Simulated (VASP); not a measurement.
**LiC: how cutoff and mesh change the relaxed cell**

How far does the relaxed cell of LiC depend on cutoff and k mesh? The starting structure is a measured crystal structure from the Crystallography Open Database. The first relaxation on each setting starts from this cell expanded by 3 % in volume.

Method: Kohn-Sham DFT with plane waves and PAW; PBEsol, in VASP 6.6.1.

**1. The starting structure**

The structure is orthorhombic, space group Immm (No. 71). The conventional cell has a = 3.652 Å, b = 4.831 Å, c = 5.434 Å, α = 90.00°, β = 90.00°, γ = 90.00°. Nearest to C lie 1 C at 1.23 Å and 6 Li at 2.21 to 2.40 Å. Nearest to Li lie 6 C at 2.21 to 2.40 Å. Farther neighbours are not listed.

Structure file:

```cif
data_structure
_symmetry_space_group_name_H-M 'P 1'
_symmetry_Int_Tables_number 1
_cell_length_a 4.0685
_cell_length_b 4.0685
_cell_length_c 4.0685
_cell_angle_alpha 126.665
_cell_angle_beta 107.155
_cell_angle_gamma 96.195
_cell_volume 47.94
loop_
_atom_site_label
_atom_site_type_symbol
_atom_site_fract_x
_atom_site_fract_y
_atom_site_fract_z
_atom_site_occupancy
C1 C 0.87310 0.00000 0.87310 1
C2 C 0.12690 0.00000 0.12690 1
Li3 Li 0.26400 0.76400 0.50000 1
Li4 Li 0.73600 0.23600 0.50000 1
```

**2. Reference relaxation**

This run starts from the cell of an earlier relaxation, which isn't shown; the restart sets up the plane waves anew.

File INCAR:

```
SYSTEM = LiC
PREC = Accurate
ENCUT = 650
EDIFF = 1E-06
NELM = 100
ISMEAR = 0
SIGMA = 0.03
LREAL = .FALSE.
ALGO = Normal
GGA = PS
NBANDS = 13
LORBIT = 11
LWAVE = .FALSE.
LCHARG = .FALSE.
KPAR = 4
IBRION = 2
NSW = 50
ISIF = 3
EDIFFG = -0.004
```

File POSCAR:

```
LiC
1.0
   -1.7825584864      2.4021294813      2.6493767299
    1.7825584864     -2.4021294813      2.6493767299
    1.7825584864      2.4021294813     -2.6493767299
C Li
2 2
Direct
    0.8689816709      0.0000000000      0.8689816709
    0.1310183291      0.0000000000      0.1310183291
    0.2613470273      0.7613470273      0.5000000000
    0.7386529727      0.2386529727      0.5000000000
```

File KPOINTS:

```
Automatic mesh
0
Gamma
8 8 8
0 0 0
```

The projector-augmented-wave data sets are C and Li_sv (PBE family, release 64).

Command:

```
mpirun -np 4 vasp_std
```

The program printed:

```text
[banner, memory and clock lines left out]
running    4 mpi-ranks, on    1 nodes
 distrk:  each k-point on    1 cores,    4 groups
 distr:  one band on    1 cores,    1 groups

 POSCAR found type information on POSCAR C Li
 POSCAR found :  2 types and       4 ions
|                                                                             |
|               ----> ADVICE to this user running VASP <----                  |
|                                                                             |
|     You enforced a specific xc type in the INCAR file but a different       |
|     [... a line on the potential file left out ...]
|     I HOPE YOU KNOW WHAT YOU ARE DOING!                                     |
|                                                                             |

 LDA part: xc-table for (Slater+PW92), standard interpolation
 POSCAR, INCAR and KPOINTS ok, starting setup
 FFT: planning ... GRIDC
 FFT: planning ... GRID_SOFT
 FFT: planning ... GRID
 WAVECAR not read
 entering main loop
       N       E                     dE             d eps       ncg     rms          rms(c)
DAV:   1     0.470634287162E+02    0.47063E+02   -0.69410E+03  2470   0.123E+03
DAV:   2    -0.172392526041E+02   -0.64303E+02   -0.61004E+02  2983   0.243E+02
DAV:   3    -0.251468819689E+02   -0.79076E+01   -0.78653E+01  4805   0.554E+01
DAV:   4    -0.253104289801E+02   -0.16355E+00   -0.16346E+00  3137   0.111E+01
DAV:   5    -0.253151153517E+02   -0.46864E-02   -0.46862E-02  3984   0.137E+00    0.774E+00
DAV:   6    -0.231660803048E+02    0.21490E+01   -0.28227E+00  2590   0.104E+01    0.353E+00
DAV:   7    -0.229510375810E+02    0.21504E+00   -0.98954E-01  3321   0.637E+00    0.161E+00
DAV:   8    -0.229589400564E+02   -0.79025E-02   -0.13413E-01  3100   0.245E+00    0.367E-01
DAV:   9    -0.229541763345E+02    0.47637E-02   -0.15881E-02  3081   0.783E-01    0.142E-01
DAV:  10    -0.229547179764E+02   -0.54164E-03   -0.14738E-03  3272   0.277E-01    0.296E-02
DAV:  11    -0.229547398387E+02   -0.21862E-04   -0.20218E-04  3294   0.103E-01    0.152E-02
DAV:  12    -0.229547412764E+02   -0.14377E-05   -0.12900E-05  3648   0.280E-02    0.432E-03
DAV:  13    -0.229547421025E+02   -0.82604E-06   -0.24837E-06  3035   0.114E-02
   1 F= -.22954742E+02 E0= -.22954742E+02  d E =-.229547E+02
 curvature:   0.00 expect dE= 0.000E+00 dE for cont linesearch  0.000E+00
 trial: gam= 0.00000 g(F)=  0.187E-05 g(S)=  0.134E-05 ort = 0.000E+00 (trialstep = 0.100E+01)
 search vector abs. value=  0.321E-05
 bond charge predicted
       N       E                     dE             d eps       ncg     rms          rms(c)
DAV:   1    -0.229547453726E+02   -0.40962E-05   -0.34232E-04  2715   0.137E-01    0.108E-02
DAV:   2    -0.229547414768E+02    0.38958E-05   -0.82645E-06  3368   0.239E-02    0.501E-03
DAV:   3    -0.229547409662E+02    0.51058E-06   -0.25961E-06  2885   0.111E-02
   2 F= -.22954741E+02 E0= -.22954741E+02  d E =0.113621E-05
 trial-energy change:    0.000001  1 .order    0.000001   -0.000003    0.000006
 step:   0.3476(harm=  0.3476)  dis= 0.00007  next Energy=   -22.954743 (dE=-0.559E-06)
 bond charge predicted
       N       E                     dE             d eps       ncg     rms          rms(c)
DAV:   1    -0.229547442748E+02   -0.27980E-05   -0.13990E-04  2575   0.884E-02    0.652E-03
DAV:   2    -0.229547429097E+02    0.13651E-05   -0.34827E-06  3203   0.154E-02    0.298E-03
DAV:   3    -0.229547427590E+02    0.15065E-06   -0.96651E-07  1555   0.709E-03
   3 F= -.22954743E+02 E0= -.22954743E+02  d E =-.656573E-06
 curvature:  -0.17 expect dE=-0.849E-06 dE for cont linesearch -0.264E-07
 trial: gam= 1.30190 g(F)=  0.113E-05 g(S)=  0.375E-05 ort = 0.698E-06 (trialstep = 0.230E+00)
 search vector abs. value=  0.121E-04
 reached required accuracy - stopping structural energy minimisation
```

The job ended after 14 s (4 MPI ranks of Intel Xeon 6975P-C (Granite Rapids), shared host; peak memory 0.95 GiB; 55 s of CPU time).

Lines that name or quote the potential files are left out of all logs, and their timing lines are given in words.

From OUTCAR (step 2):

```text
ion  position               nearest neighbor table
   1  0.869  0.000  0.869-   2 1.26   4 2.18   3 2.18
   2  0.131  0.000  0.131-   1 1.26   4 2.18   3 2.18
   3  0.261  0.761  0.500-   1 2.18   2 2.18   4 2.53
   4  0.739  0.239  0.500-   1 2.18   2 2.18   3 2.53

  LATTYP: Found a body centered orthorhombic cell.
 ALAT       =     3.5651169728
 B/A-ratio  =     1.3475740065
 C/A-ratio  =     1.4862775893

 Subroutine GETGRP returns: Found  8 space group operations
 (whereof  8 operations were pure point group operations)

The static configuration has the point symmetry D_2h.

 Found     95 irreducible k-points:

   k-points           NKPTS =     95   k-points in BZ     NKDIM =     95   number of bands    NBANDS=     13

   dimension x,y,z NGX =    36 NGY =   36 NGZ =   36
   dimension x,y,z NGXF=    72 NGYF=   72 NGZF=   72

   ENCUT  =  650.0 eV  47.77 Ry    6.91 a.u.   8.31  8.31  8.31*2*pi/ulx,y,z

   NELECT =      14.0000    total number of electrons

 k-points in reciprocal lattice and weights: Automatic mesh
   0.00000000  0.00000000  0.00000000       0.002
   0.12500000  0.00000000  0.00000000       0.008
   0.25000000  0.00000000  0.00000000       0.008
   0.37500000  0.00000000  0.00000000       0.008
   0.50000000  0.00000000  0.00000000       0.004
   0.00000000  0.12500000  0.00000000       0.008
   0.12500000  0.12500000  0.00000000       0.016
   0.25000000  0.12500000  0.00000000       0.016
   0.37500000  0.12500000  0.00000000       0.016
[...]
-0.37500000 -0.37500000  0.37500000       0.004
   0.50000000  0.50000000  0.50000000       0.002

 average (electrostatic) potential at core
       1 -52.0112       2 -52.0112       3 -61.7722       4 -61.7722

 E-fermi :   0.1737

 k-point     1 :       0.0000    0.0000    0.0000
  band No.  band energies     occupation
    ...
      3     -12.2497      2.00000
      4      -2.1721      2.00000
      5      -1.9278      2.00000
      6      -0.4141      2.00000
      7      -0.2855      2.00000
      8       3.1162      0.00000
      9       6.4198      0.00000
     10       7.8483      0.00000
     11       9.8000      0.00000
     12      10.4094      0.00000
    ...

 k-point     2 :       0.1250    0.0000    0.0000
  band No.  band energies     occupation
    ...
      3     -12.2229      2.00000
      4      -2.7792      2.00000
      5      -1.4596      2.00000
      6      -0.5048      2.00000
      7      -0.3462      2.00000
      8       3.5057      0.00000
      9       6.3989      0.00000
     10       7.9682      0.00000
     11       9.5387      0.00000
     12      10.5032      0.00000
    ...

 k-point     3 :       0.2500    0.0000    0.0000
  band No.  band energies     occupation
    ...
      3     -12.1563      2.00000
      4      -3.4906      2.00000
      5      -1.0809      2.00000
      6      -0.6256      2.00000
      7      -0.4854      2.00000
      8       4.3624      0.00000
      9       6.3038      0.00000
     10       8.2690      0.00000
     11       9.0787      0.00000
     12      11.0019      0.00000
    ...

  Total       -0.0045402     -0.0152414     -0.0076270     -0.0000000      0.0000000      0.0000000
  in kB       -0.1603162     -0.5381762     -0.2693116     -0.0000000      0.0000000      0.0000000
  external PRESSURE =      -0.3226013 kB  Pullay stress =       0.0000000 kB

  energy-cutoff  :      650.00
  volume of cell :       45.37
      direct lattice vectors                 reciprocal lattice vectors
    -1.782531447  2.402061537  2.649296203     0.000000000  0.208154534  0.188729369
     1.782531447 -2.402061537  2.649296203     0.280499960  0.000000000  0.188729369
     1.782531447  2.402061537 -2.649296203     0.280499960  0.208154534  0.000000000

 POSITION                                       TOTAL-FORCE (eV/Angst)
 -----------------------------------------------------------------------------------
      0.00000      4.17462      0.00000         0.000000      0.003397      0.000000
      0.00000      0.62950      0.00000         0.000000     -0.003397     -0.000000
      1.78253      0.00000      1.38478        -0.000000      0.000000      0.000418
      0.00000      2.40206      1.26451         0.000000     -0.000000     -0.000418
 -----------------------------------------------------------------------------------
    total drift:                                0.000000      0.000000      0.000000

  FREE ENERGIE OF THE ION-ELECTRON SYSTEM (eV)
  ---------------------------------------------------
  free  energy   TOTEN  =       -22.9547427590 eV

  energy  without entropy=      -22.9547427590  energy(sigma->0) =      -22.95474276

 reached required accuracy - stopping structural energy minimisation

 total charge
# of ion       s       p       d       tot
------------------------------------------
    1        0.925   1.598   0.000   2.522
    2        0.925   1.598   0.000   2.522
    3        2.024   0.067   0.000   2.090
    4        2.024   0.067   0.000   2.090
--------------------------------------------------
tot          5.896   3.330   0.000   9.226

[... 3 further parts left out ...]
```

The PAW data sets were made with PBE, which is usual practice but a small mismatch for other functionals. The run keeps the 8 symmetry operations of its start, so it cannot find a distortion of lower symmetry.

The reference relaxation ends at 11.344 Å³ an atom.

**3. Relaxation with a cutoff of 500 eV**

Against step 2 the input has ENCUT = 500. This run starts from the cell of an earlier relaxation, which isn't shown; the restart sets up the plane waves anew.

INCAR, as its differences from that of step 2:

```diff
@@ -2,3 +2,3 @@
 PREC = Accurate
-ENCUT = 650
+ENCUT = 500
 EDIFF = 1E-06
```

File POSCAR:

```
LiC
1.0
   -1.7862299075      2.4053191189      2.6537437763
    1.7862299075     -2.4053191189      2.6537437763
    1.7862299075      2.4053191189     -2.6537437763
C Li
2 2
Direct
    0.8691257667      0.0000000000      0.8691257667
    0.1308742333      0.0000000000      0.1308742333
    0.2613064042      0.7613064042      0.5000000000
    0.7386935958      0.2386935958      0.5000000000
```

KPOINTS is that of step 2.

Command:

```
mpirun -np 4 vasp_std
```

The program printed:

```text
[banner, memory and clock lines left out]
running    4 mpi-ranks, on    1 nodes
[...]
[... a notice as in an earlier step ...]

 LDA part: xc-table for (Slater+PW92), standard interpolation
 POSCAR, INCAR and KPOINTS ok, starting setup
[...]
entering main loop
       N       E                     dE             d eps       ncg     rms          rms(c)
DAV:   1     0.377941922769E+02    0.37794E+02   -0.60403E+03  2470   0.103E+03
DAV:   2    -0.178739966153E+02   -0.55668E+02   -0.52972E+02  3060   0.209E+02
DAV:   3    -0.251783291156E+02   -0.73043E+01   -0.72640E+01  4770   0.506E+01
DAV:   4    -0.253102059193E+02   -0.13188E+00   -0.13183E+00  3139   0.953E+00
[...]
DAV:  11    -0.229501702957E+02   -0.27224E-04   -0.18897E-04  3238   0.971E-02    0.156E-02
DAV:  12    -0.229501714231E+02   -0.11273E-05   -0.11553E-05  3637   0.266E-02    0.460E-03
DAV:  13    -0.229501720587E+02   -0.63567E-06   -0.26137E-06  2995   0.114E-02
   1 F= -.22950172E+02 E0= -.22950172E+02  d E =-.229502E+02
[... from here on, the cycles between the ionic steps are left out ...]
   2 F= -.22950186E+02 E0= -.22950186E+02  d E =-.143362E-04
   3 F= -.22950187E+02 E0= -.22950187E+02  d E =-.153566E-04
   4 F= -.22950191E+02 E0= -.22950191E+02  d E =-.194161E-04
[...]
reached required accuracy - stopping structural energy minimisation
```

Wall time 13 s (4 MPI ranks); peak memory 0.72 GiB; 51 s of CPU time.

OUTCAR, selected parts (step 3):

```text
  Total       -0.0006381      0.0157051      0.0020668      0.0000000      0.0000000      0.0000000
  in kB       -0.0224635      0.5528770      0.0727577      0.0000000      0.0000000      0.0000000
  external PRESSURE =       0.2010571 kB  Pullay stress =       0.0000000 kB

 POSITION                                       TOTAL-FORCE (eV/Angst)
 -----------------------------------------------------------------------------------
      0.00000      4.17771      0.00000        -0.000000     -0.000608     -0.000000
      0.00000      0.62956      0.00000         0.000000      0.000608      0.000000
      1.78510     -0.00000      1.38593         0.000000     -0.000000     -0.000878
      0.00000      2.40364      1.26580        -0.000000      0.000000      0.000878
 -----------------------------------------------------------------------------------
    total drift:                               -0.000000     -0.000000      0.000000

  FREE ENERGIE OF THE ION-ELECTRON SYSTEM (eV)
  ---------------------------------------------------
  free  energy   TOTEN  =       -22.9501914748 eV

  energy  without entropy=      -22.9501914748  energy(sigma->0) =      -22.95019147

[... 2 parts as in an earlier step ...]

[... 2 further parts left out ...]
[key lines of the parts left out:]
E-fermi :   0.1356
```

With a cutoff of 500 eV the cell ends at 11.378 Å³ an atom, +0.30 % from the reference.

**4. Relaxation with a 4×4×4 mesh**

Against step 2 the input has a 4×4×4 mesh. This run starts from the cell of an earlier relaxation, which isn't shown; the restart sets up the plane waves anew.

INCAR, as its differences from that of step 3:

```diff
@@ -2,3 +2,3 @@
 PREC = Accurate
-ENCUT = 500
+ENCUT = 650
 EDIFF = 1E-06
```

File POSCAR:

```
LiC
1.0
   -1.7823710705      2.4015476587      2.6485213556
    1.7823710705     -2.4015476587      2.6485213556
    1.7823710705      2.4015476587     -2.6485213556
C Li
2 2
Direct
    0.8689592937      0.0000000000      0.8689592937
    0.1310407063      0.0000000000      0.1310407063
    0.2612953542      0.7612953542      0.5000000000
    0.7387046458      0.2387046458      0.5000000000
```

File KPOINTS:

```
Automatic mesh
0
Gamma
4 4 4
0 0 0
```

Command:

```
mpirun -np 4 vasp_std
```

The program printed:

```text
[... set-up lines as in an earlier step ...]
 entering main loop
       N       E                     dE             d eps       ncg     rms          rms(c)
DAV:   1     0.430554714255E+02    0.43055E+02   -0.69415E+03   468   0.123E+03
DAV:   2    -0.174535484963E+02   -0.60509E+02   -0.57630E+02   581   0.232E+02
DAV:   3    -0.251661368052E+02   -0.77126E+01   -0.76720E+01   905   0.543E+01
DAV:   4    -0.253114659682E+02   -0.14533E+00   -0.14526E+00   614   0.107E+01
[...]
DAV:  11    -0.229537609257E+02   -0.19131E-04   -0.25861E-04   638   0.113E-01    0.165E-02
DAV:  12    -0.229537625099E+02   -0.15842E-05   -0.16752E-05   682   0.309E-02    0.610E-03
DAV:  13    -0.229537633991E+02   -0.88920E-06   -0.35174E-06   563   0.132E-02
   1 F= -.22953763E+02 E0= -.22953763E+02  d E =-.229538E+02
[...]
reached required accuracy - stopping structural energy minimisation
```

Wall time 3.6 s (4 MPI ranks); peak memory 0.75 GiB.

OUTCAR, selected parts (step 4):

```text
  Total        0.0070063      0.0065576      0.0049735     -0.0000000      0.0000000      0.0000000
  in kB        0.2475424      0.2316868      0.1757205     -0.0000000      0.0000000      0.0000000
  external PRESSURE =       0.2183166 kB  Pullay stress =       0.0000000 kB

 POSITION                                       TOTAL-FORCE (eV/Angst)
 -----------------------------------------------------------------------------------
      0.00000      4.17369      0.00000        -0.000000     -0.000066     -0.000000
      0.00000      0.62940      0.00000        -0.000000      0.000066      0.000000
      1.78237      0.00000      1.38409        -0.000000      0.000000     -0.000650
      0.00000      2.40155      1.26443         0.000000     -0.000000      0.000650
 -----------------------------------------------------------------------------------
    total drift:                                0.000000      0.000000     -0.000000

  FREE ENERGIE OF THE ION-ELECTRON SYSTEM (eV)
  ---------------------------------------------------
  free  energy   TOTEN  =       -22.9537633991 eV

  energy  without entropy=      -22.9537633991  energy(sigma->0) =      -22.95376340

[... 1 part as in an earlier step ...]

[... 3 further parts left out ...]
[key lines of the parts left out:]
E-fermi :   0.1805
```

With a 4×4×4 mesh the cell ends at 11.337 Å³ an atom, -0.06 % from the reference.

[end of part 1 of 2]

[Lines on the potential files, build, host, timing and source positions are cut from VASP's logs without a mark.]

[Logs are printed without paths, hosts, clocks, repeated set-up lines and the standing remarks that a program may print on its own settings, such as how far it seeks lower states.]

[Hosts, paths, dates, database ids (printed as entryN), source tags and the programs' standing remarks are cut or masked in the printed files.]
